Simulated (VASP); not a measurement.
# Cr2FeS4 (Daubreelite) with r2SCAN + rVV10: from relaxation to properties, part 4 of 6

How well does r2SCAN + rVV10 reproduce what experiment finds for Cr2FeS4 (Daubreelite)? The cell is relaxed first, and properties follow on it. The start is a cell from a database of measured crystal structures.

VASP 6.6.1; r2SCAN with rVV10, spin-polarised from a ferromagnetic start; plane waves and PAW (Cr_pv, Fe, S).

Still holding for the runs below: The magnetic state follows from one typed start and may not be the lowest. The k-mesh is coarse for a metal.

So far, moment of the cell, from the last line of the log (μB): step 2 (relaxing cell and atoms (r2SCAN + rVV10)) 20; step 3 (single point with fields (r2SCAN + rVV10)) 20.0. The relaxed cell has a = 9.971 Å (conventional setting).

## (4) Band structure (r2SCAN + rVV10)

Levels along the symmetry lines show where the bands peak and cross; KPOINTS_OPT computes them in the converged potential.

Input file INCAR:

```
SYSTEM = Cr2FeS4
PREC = Accurate
ENCUT = 400
EDIFF = 1E-06
NELM = 100
ISMEAR = 0
SIGMA = 0.05
LREAL = .FALSE.
ALGO = Normal
METAGGA = R2SCAN
LUSE_VDW = .TRUE.
IVDW_NL = 2
BPARAM = 11.95
CPARAM = 0.0093
LASPH = .TRUE.
NBANDS = 106
ISPIN = 2
MAGMOM = 3.079 3.079 3.079 3.079 3.404 3.404 -0.033 -0.033 -0.033 -0.033 -0.033 -0.033 -0.033 -0.033
LMAXMIX = 4
LORBIT = 11
LWAVE = .FALSE.
LCHARG = .FALSE.
KPAR = 8
```

Input file POSCAR:

```
Cr2FeS4
1.0
    0.0000000000      4.9853606651      4.9853606651
    4.9853606651      0.0000000000      4.9853606651
    4.9853606651      4.9853606651      0.0000000000
Cr Fe S
4 2 8
Direct
    0.1250000000      0.1250000000      0.1250000000
    0.6250000000      0.1250000000      0.1250000000
    0.1250000000      0.1250000000      0.6250000000
    0.1250000000      0.6250000000      0.1250000000
    0.7500000000      0.7500000000      0.7500000000
    0.5000000000      0.5000000000      0.5000000000
    0.8835634146      0.8835634146      0.8835634146
    0.9006902439      0.3664365854      0.3664365854
    0.8835634146      0.8835634146      0.3493097561
    0.3664365854      0.9006902439      0.3664365854
    0.3493097561      0.8835634146      0.8835634146
    0.3664365854      0.3664365854      0.3664365854
    0.8835634146      0.3493097561      0.8835634146
    0.3664365854      0.3664365854      0.9006902439
```

Input file KPOINTS:

```
Automatic mesh
0
Gamma
4 4 4
0 0 0
```

Input file KPOINTS_OPT:

```
Line mode
12
Line-mode
Reciprocal
  0.00000000   0.00000000   0.00000000 GAMMA
  0.50000000   0.00000000   0.50000000 X

  0.50000000   0.00000000   0.50000000 X
  0.50000000   0.25000000   0.75000000 W

  0.50000000   0.25000000   0.75000000 W
  0.37500000   0.37500000   0.75000000 K

  0.37500000   0.37500000   0.75000000 K
  0.00000000   0.00000000   0.00000000 GAMMA

  0.00000000   0.00000000   0.00000000 GAMMA
  0.50000000   0.50000000   0.50000000 L

  0.50000000   0.50000000   0.50000000 L
  0.62500000   0.25000000   0.62500000 U

  0.62500000   0.25000000   0.62500000 U
  0.50000000   0.25000000   0.75000000 W

  0.50000000   0.25000000   0.75000000 W
  0.50000000   0.50000000   0.50000000 L

  0.50000000   0.50000000   0.50000000 L
  0.37500000   0.37500000   0.75000000 K

  0.62500000   0.25000000   0.62500000 U
  0.50000000   0.00000000   0.50000000 X
```

The projector-augmented-wave data sets are Cr_pv, Fe and S (PBE family, release 64).

Launch:

```
$ mpirun -np 8 vasp_std
```

The log of the run:

```text
[banner, memory and clock lines left out]
running    8 mpi-ranks, on    1 nodes
 distrk:  each k-point on    1 cores,    8 groups
 distr:  one band on    1 cores,    1 groups

 POSCAR found type information on POSCAR CrFeS
 POSCAR found :  3 types and      14 ions
 [... a notice as in an earlier step ...]

 [... a notice as in an earlier step ...]

 [... a notice as in an earlier step ...]

 LDA part: xc-table for (None), standard interpolation
 POSCAR, INCAR and KPOINTS ok, starting setup
 FFT: planning ... GRIDC
 FFT: planning ... GRID_SOFT
 FFT: planning ... GRID
 WAVECAR not read
 entering main loop
       N       E                     dE             d eps       ncg     rms          rms(c)
Total rVV10 correction in eV:      2.5417767   121.6274641
Total rVV10 correction in eV:      2.5417767   121.6274641
Total rVV10 correction in eV:      2.5417767   121.6274641
Total rVV10 correction in eV:      2.5417767   121.6274641
Total rVV10 correction in eV:      2.5417767   121.6274641
Total rVV10 correction in eV:      2.5417767   121.6274641
Total rVV10 correction in eV:      2.5417767   121.6274641
Total rVV10 correction in eV:      2.5417767   121.6274641
DAV:   1     0.103139247321E+04    0.10314E+04   -0.44586E+04  3648   0.905E+02
DAV:   2    -0.730982094798E+02   -0.11045E+04   -0.10131E+04  3476   0.294E+02
DAV:   3    -0.190787938166E+03   -0.11769E+03   -0.11060E+03  3876   0.107E+02
DAV:   4    -0.195791967216E+03   -0.50040E+01   -0.49162E+01  4232   0.230E+01
DAV:   5    -0.196028911366E+03   -0.23694E+00   -0.23404E+00  5232   0.498E+00    0.391E+01
Total rVV10 correction in eV:      2.4801958   121.6274587
Total rVV10 correction in eV:      2.4801958   121.6274587
Total rVV10 correction in eV:      2.4801958   121.6274587
Total rVV10 correction in eV:      2.4801958   121.6274587
Total rVV10 correction in eV:      2.4801958   121.6274587
Total rVV10 correction in eV:      2.4801958   121.6274587
Total rVV10 correction in eV:      2.4801958   121.6274587
Total rVV10 correction in eV:      2.4801958   121.6274587
DAV:   6    -0.194079366573E+03    0.19495E+01   -0.11098E+02  4698   0.880E+01    0.969E+01
Total rVV10 correction in eV:      2.5110737   121.6274585
Total rVV10 correction in eV:      2.5110737   121.6274585
Total rVV10 correction in eV:      2.5110737   121.6274585
Total rVV10 correction in eV:      2.5110737   121.6274585
Total rVV10 correction in eV:      2.5110737   121.6274585
Total rVV10 correction in eV:      2.5110737   121.6274585
Total rVV10 correction in eV:      2.5110737   121.6274585
Total rVV10 correction in eV:      2.5110737   121.6274585
DAV:   7    -0.161863702006E+03    0.32216E+02   -0.67390E+01  4550   0.701E+01    0.298E+01
Total rVV10 correction in eV:      2.5304480   121.6274587
Total rVV10 correction in eV:      2.5304480   121.6274587
Total rVV10 correction in eV:      2.5304480   121.6274587
Total rVV10 correction in eV:      2.5304480   121.6274587
Total rVV10 correction in eV:      2.5304480   121.6274587
Total rVV10 correction in eV:      2.5304480   121.6274587
Total rVV10 correction in eV:      2.5304480   121.6274587
Total rVV10 correction in eV:      2.5304480   121.6274587
DAV:   8    -0.162438145538E+03   -0.57444E+00   -0.11999E+01  4892   0.282E+01    0.169E+01
Total rVV10 correction in eV:      2.5577920   121.6274585
Total rVV10 correction in eV:      2.5577920   121.6274585
Total rVV10 correction in eV:      2.5577920   121.6274585
Total rVV10 correction in eV:      2.5577920   121.6274585
Total rVV10 correction in eV:      2.5577920   121.6274585
Total rVV10 correction in eV:      2.5577920   121.6274585
Total rVV10 correction in eV:      2.5577920   121.6274585
Total rVV10 correction in eV:      2.5577920   121.6274585
DAV:   9    -0.162636872894E+03   -0.19873E+00   -0.36016E+00  4846   0.171E+01    0.102E+01
Total rVV10 correction in eV:      2.5836538   121.6274587
Total rVV10 correction in eV:      2.5836538   121.6274587
Total rVV10 correction in eV:      2.5836538   121.6274587
Total rVV10 correction in eV:      2.5836538   121.6274587
Total rVV10 correction in eV:      2.5836538   121.6274587
Total rVV10 correction in eV:      2.5836538   121.6274587
Total rVV10 correction in eV:      2.5836538   121.6274587
Total rVV10 correction in eV:      2.5836538   121.6274587
DAV:  10    -0.162786883333E+03   -0.15001E+00   -0.46007E-01  4510   0.262E+00    0.452E+00
Total rVV10 correction in eV:      2.6058241   121.6274587
Total rVV10 correction in eV:      2.6058241   121.6274587
Total rVV10 correction in eV:      2.6058241   121.6274587
Total rVV10 correction in eV:      2.6058241   121.6274587
Total rVV10 correction in eV:      2.6058241   121.6274587
Total rVV10 correction in eV:      2.6058241   121.6274587
Total rVV10 correction in eV:      2.6058241   121.6274587
Total rVV10 correction in eV:      2.6058241   121.6274587
DAV:  11    -0.162803777275E+03   -0.16894E-01   -0.11829E-01  5014   0.230E+00    0.174E+00
Total rVV10 correction in eV:      2.6090264   121.6274587
Total rVV10 correction in eV:      2.6090264   121.6274587
Total rVV10 correction in eV:      2.6090264   121.6274587
Total rVV10 correction in eV:      2.6090264   121.6274587
Total rVV10 correction in eV:      2.6090264   121.6274587
Total rVV10 correction in eV:      2.6090264   121.6274587
Total rVV10 correction in eV:      2.6090264   121.6274587
Total rVV10 correction in eV:      2.6090264   121.6274587
DAV:  12    -0.162810623718E+03   -0.68464E-02   -0.28924E-02  4788   0.685E-01    0.851E-01
Total rVV10 correction in eV:      2.6106595   121.6274587
Total rVV10 correction in eV:      2.6106595   121.6274587
Total rVV10 correction in eV:      2.6106595   121.6274587
Total rVV10 correction in eV:      2.6106595   121.6274587
Total rVV10 correction in eV:      2.6106595   121.6274587
Total rVV10 correction in eV:      2.6106595   121.6274587
Total rVV10 correction in eV:      2.6106595   121.6274587
Total rVV10 correction in eV:      2.6106595   121.6274587
DAV:  13    -0.162811889860E+03   -0.12661E-02   -0.37450E-03  4518   0.330E-01    0.608E-01
Total rVV10 correction in eV:      2.6109164   121.6274587
Total rVV10 correction in eV:      2.6109164   121.6274587
Total rVV10 correction in eV:      2.6109164   121.6274587
Total rVV10 correction in eV:      2.6109164   121.6274587
Total rVV10 correction in eV:      2.6109164   121.6274587
Total rVV10 correction in eV:      2.6109164   121.6274587
Total rVV10 correction in eV:      2.6109164   121.6274587
Total rVV10 correction in eV:      2.6109164   121.6274587
DAV:  14    -0.162811982859E+03   -0.92999E-04   -0.53172E-04  4478   0.181E-01    0.389E-01
Total rVV10 correction in eV:      2.6113331   121.6274587
Total rVV10 correction in eV:      2.6113331   121.6274587
Total rVV10 correction in eV:      2.6113331   121.6274587
Total rVV10 correction in eV:      2.6113331   121.6274587
Total rVV10 correction in eV:      2.6113331   121.6274587
Total rVV10 correction in eV:      2.6113331   121.6274587
Total rVV10 correction in eV:      2.6113331   121.6274587
Total rVV10 correction in eV:      2.6113331   121.6274587
DAV:  15    -0.162811746618E+03    0.23624E-03   -0.31610E-04  4734   0.884E-02    0.920E-02
Total rVV10 correction in eV:      2.6116132   121.6274587
Total rVV10 correction in eV:      2.6116132   121.6274587
Total rVV10 correction in eV:      2.6116132   121.6274587
Total rVV10 correction in eV:      2.6116132   121.6274587
Total rVV10 correction in eV:      2.6116132   121.6274587
Total rVV10 correction in eV:      2.6116132   121.6274587
Total rVV10 correction in eV:      2.6116132   121.6274587
Total rVV10 correction in eV:      2.6116132   121.6274587
DAV:  16    -0.162811668847E+03    0.77770E-04   -0.72991E-05  4406   0.473E-02    0.597E-02
Total rVV10 correction in eV:      2.6117123   121.6274587
Total rVV10 correction in eV:      2.6117123   121.6274587
Total rVV10 correction in eV:      2.6117123   121.6274587
Total rVV10 correction in eV:      2.6117123   121.6274587
Total rVV10 correction in eV:      2.6117123   121.6274587
Total rVV10 correction in eV:      2.6117123   121.6274587
Total rVV10 correction in eV:      2.6117123   121.6274587
Total rVV10 correction in eV:      2.6117123   121.6274587
DAV:  17    -0.162811756265E+03   -0.87418E-04   -0.19087E-05  4572   0.311E-02    0.241E-02
Total rVV10 correction in eV:      2.6118467   121.6274587
Total rVV10 correction in eV:      2.6118467   121.6274587
Total rVV10 correction in eV:      2.6118467   121.6274587
Total rVV10 correction in eV:      2.6118467   121.6274587
Total rVV10 correction in eV:      2.6118467   121.6274587
Total rVV10 correction in eV:      2.6118467   121.6274587
Total rVV10 correction in eV:      2.6118467   121.6274587
Total rVV10 correction in eV:      2.6118467   121.6274587
DAV:  18    -0.162811744138E+03    0.12127E-04   -0.55282E-06  4182   0.927E-03    0.853E-03
Total rVV10 correction in eV:      2.6118562   121.6274587
Total rVV10 correction in eV:      2.6118562   121.6274587
Total rVV10 correction in eV:      2.6118562   121.6274587
Total rVV10 correction in eV:      2.6118562   121.6274587
Total rVV10 correction in eV:      2.6118562   121.6274587
Total rVV10 correction in eV:      2.6118562   121.6274587
Total rVV10 correction in eV:      2.6118562   121.6274587
Total rVV10 correction in eV:      2.6118562   121.6274587
DAV:  19    -0.162811756999E+03   -0.12861E-04   -0.10119E-06  2358   0.575E-03    0.410E-03
Total rVV10 correction in eV:      2.6118522   121.6274587
Total rVV10 correction in eV:      2.6118522   121.6274587
Total rVV10 correction in eV:      2.6118522   121.6274587
Total rVV10 correction in eV:      2.6118522   121.6274587
Total rVV10 correction in eV:      2.6118522   121.6274587
Total rVV10 correction in eV:      2.6118522   121.6274587
Total rVV10 correction in eV:      2.6118522   121.6274587
Total rVV10 correction in eV:      2.6118522   121.6274587
DAV:  20    -0.162811757977E+03   -0.97895E-06   -0.16896E-07  2060   0.195E-03
Total rVV10 correction in eV:      2.6118430   121.6274587
Total rVV10 correction in eV:      2.6118430   121.6274587
Total rVV10 correction in eV:      2.6118430   121.6274587
Total rVV10 correction in eV:      2.6118430   121.6274587
Total rVV10 correction in eV:      2.6118430   121.6274587
Total rVV10 correction in eV:      2.6118430   121.6274587
Total rVV10 correction in eV:      2.6118430   121.6274587
Total rVV10 correction in eV:      2.6118430   121.6274587
Total rVV10 correction in eV:      2.6118514   121.6274587
Total rVV10 correction in eV:      2.6118514   121.6274587
Total rVV10 correction in eV:      2.6118514   121.6274587
Total rVV10 correction in eV:      2.6118514   121.6274587
Total rVV10 correction in eV:      2.6118514   121.6274587
Total rVV10 correction in eV:      2.6118514   121.6274587
Total rVV10 correction in eV:      2.6118514   121.6274587
Total rVV10 correction in eV:      2.6118514   121.6274587
   1 F= -.16281176E+03 E0= -.16280015E+03  d E =-.232202E-01  mag=    20.0000
 Start KPOINTS_OPT (optional k-point list driver)
k-point batch [1-8\120]
       N       E                     dE             ncg
DAV:   1     0.235492315158E+04   -0.25962E+04     3728
DAV:   2    -0.610530165889E+04   -0.84602E+04     3448
DAV:   3    -0.696100499062E+04   -0.85570E+03     3954
DAV:   4    -0.699821085479E+04   -0.37206E+02     4144
DAV:   5    -0.699932522552E+04   -0.11144E+01     4320
DAV:   6    -0.699936221863E+04   -0.36993E-01     4032
DAV:   7    -0.699936422282E+04   -0.20042E-02     4504
DAV:   8    -0.699936428859E+04   -0.65768E-04     4032
DAV:   9    -0.699936429232E+04   -0.37285E-05     3656
DAV:  10    -0.699936429251E+04   -0.18937E-06     2656
[...]
k-point batch [113-120\120]
       N       E                     dE             ncg
DAV:   1     0.238650178143E+04   -0.13917E+05     3680
DAV:   2    -0.609612138797E+04   -0.84826E+04     3464
DAV:   3    -0.699005092581E+04   -0.89393E+03     3864
DAV:   4    -0.702898815328E+04   -0.38937E+02     4478
DAV:   5    -0.703033094326E+04   -0.13428E+01     4792
DAV:   6    -0.703036346547E+04   -0.32522E-01     4222
DAV:   7    -0.703036497078E+04   -0.15053E-02     4830
DAV:   8    -0.703036502183E+04   -0.51050E-04     4110
DAV:   9    -0.703036502453E+04   -0.27072E-05     3772
DAV:  10    -0.703036502467E+04   -0.13742E-06     3142
```

Elapsed: 19 min, on 8 MPI ranks of AMD EPYC 9R45, shared host; peak memory 7.6 GiB.

From OUTCAR (step 4):

```text
 Found      8 irreducible k-points:

   k-points           NKPTS =      8   k-points in BZ     NKDIM =      8   number of bands    NBANDS=    106

   NELECT =     112.0000    total number of electrons

 E-fermi :   5.6580

 spin component 1
 k-point     1 :       0.0000    0.0000    0.0000
  band No.  band energies     occupation
    ...
     62       4.0553      1.00000
     63       4.0553      1.00000
     64       5.2388      1.00000
     65       5.2388      1.00000
     66       5.2388      1.00000
     67       6.8807      0.00000
     68       6.8808      0.00000
     69       6.8808      0.00000
     70       6.8881      0.00000
     71       7.7643      0.00000
    ...

 k-point     2 :       0.2500    0.0000    0.0000
  band No.  band energies     occupation
    ...
     62       4.1518      1.00000
     63       4.1717      1.00000
     64       4.7976      1.00000
     65       5.1795      1.00000
     66       5.1795      1.00000
     67       6.8863      0.00000
     68       6.8866      0.00000
     69       6.8866      0.00000
     70       6.8942      0.00000
     71       7.3966      0.00000
    ...

 k-point     4 :       0.2500    0.2500    0.0000
  band No.  band energies     occupation
    ...
     62       4.2533      1.00000
     63       4.3738      1.00000
     64       4.5074      1.00000
     65       5.2067      1.00000
     66       5.2067      1.00000
     67       6.8846      0.00000
     68       6.8879      0.00000
     69       6.8879      0.00000
     70       6.8927      0.00000
     71       7.1047      0.00000
    ...

 k-point     5 :       0.5000    0.2500    0.0000
  band No.  band energies     occupation
    ...
     62       4.4718      1.00000
     63       4.5151      1.00000
     64       4.6104      1.00000
     65       5.0069      1.00000
     66       5.0265      1.00000
     67       6.7661      0.00000
     68       6.8326      0.00000
     69       6.8903      0.00000
     70       6.8923      0.00000
     71       6.8953      0.00000
    ...

  Total       -0.0084568     -0.0084568     -0.0084568      0.0000000      0.0000000     -0.0000000
  in kB       -0.0546762     -0.0546762     -0.0546762      0.0000000      0.0000000     -0.0000000
  external PRESSURE =      -0.0546762 kB  Pullay stress =       0.0000000 kB

 POSITION                                       TOTAL-FORCE (eV/Angst)
 -----------------------------------------------------------------------------------
      1.24634      1.24634      1.24634         0.000000      0.000000      0.000000
      1.24634      3.73902      3.73902         0.000000      0.000000      0.000000
      3.73902      3.73902      1.24634         0.000000      0.000000      0.000000
      3.73902      1.24634      3.73902         0.000000      0.000000      0.000000
      7.47804      7.47804      7.47804         0.000000      0.000000      0.000000
      4.98536      4.98536      4.98536         0.000000      0.000000      0.000000
      8.80976      8.80976      8.80976        -0.002571     -0.002571     -0.002571
      3.65364      6.31708      6.31708         0.002571     -0.002571     -0.002571
      6.14632      6.14632      8.80976         0.002571      0.002571     -0.002571
      6.31708      3.65364      6.31708        -0.002571      0.002571     -0.002571
      8.80976      6.14632      6.14632        -0.002571      0.002571      0.002571
      3.65364      3.65364      3.65364         0.002571      0.002571      0.002571
      6.14632      8.80976      6.14632         0.002571     -0.002571      0.002571
      6.31708      6.31708      3.65364        -0.002571     -0.002571      0.002571
 -----------------------------------------------------------------------------------
    total drift:                                0.000000      0.000000      0.000000

  FREE ENERGIE OF THE ION-ELECTRON SYSTEM (eV)
  ---------------------------------------------------
  free  energy   TOTEN  =      -162.8117579775 eV

  energy  without entropy=     -162.7885377413  energy(sigma->0) =     -162.80014786

[... 12 parts as in an earlier step ...]

[... 7 further parts left out ...]
```

This step gave:

- bands: 106
- pressure: -0.005468 GPa
- moment of the cell, from the last line of the log: 20 μB

[end of part 4 of 6]

[Lines on the potential files, build, host, timing and source positions are cut from VASP's logs without a mark.]

[Logs are printed without paths, hosts, clocks, repeated set-up lines and the standing remarks that a program may print on its own settings, such as how far it seeks lower states.]

[Hosts, paths, dates, database ids (printed as entryN), source tags and the programs' standing remarks are cut or masked in the printed files.]

[A measured line is paired with the nearest computed mode of its activity, which favours agreement.]

[In band tables of VASP the shares of atoms and orbitals are scaled to a sum of 1 inside the atoms' spheres.]
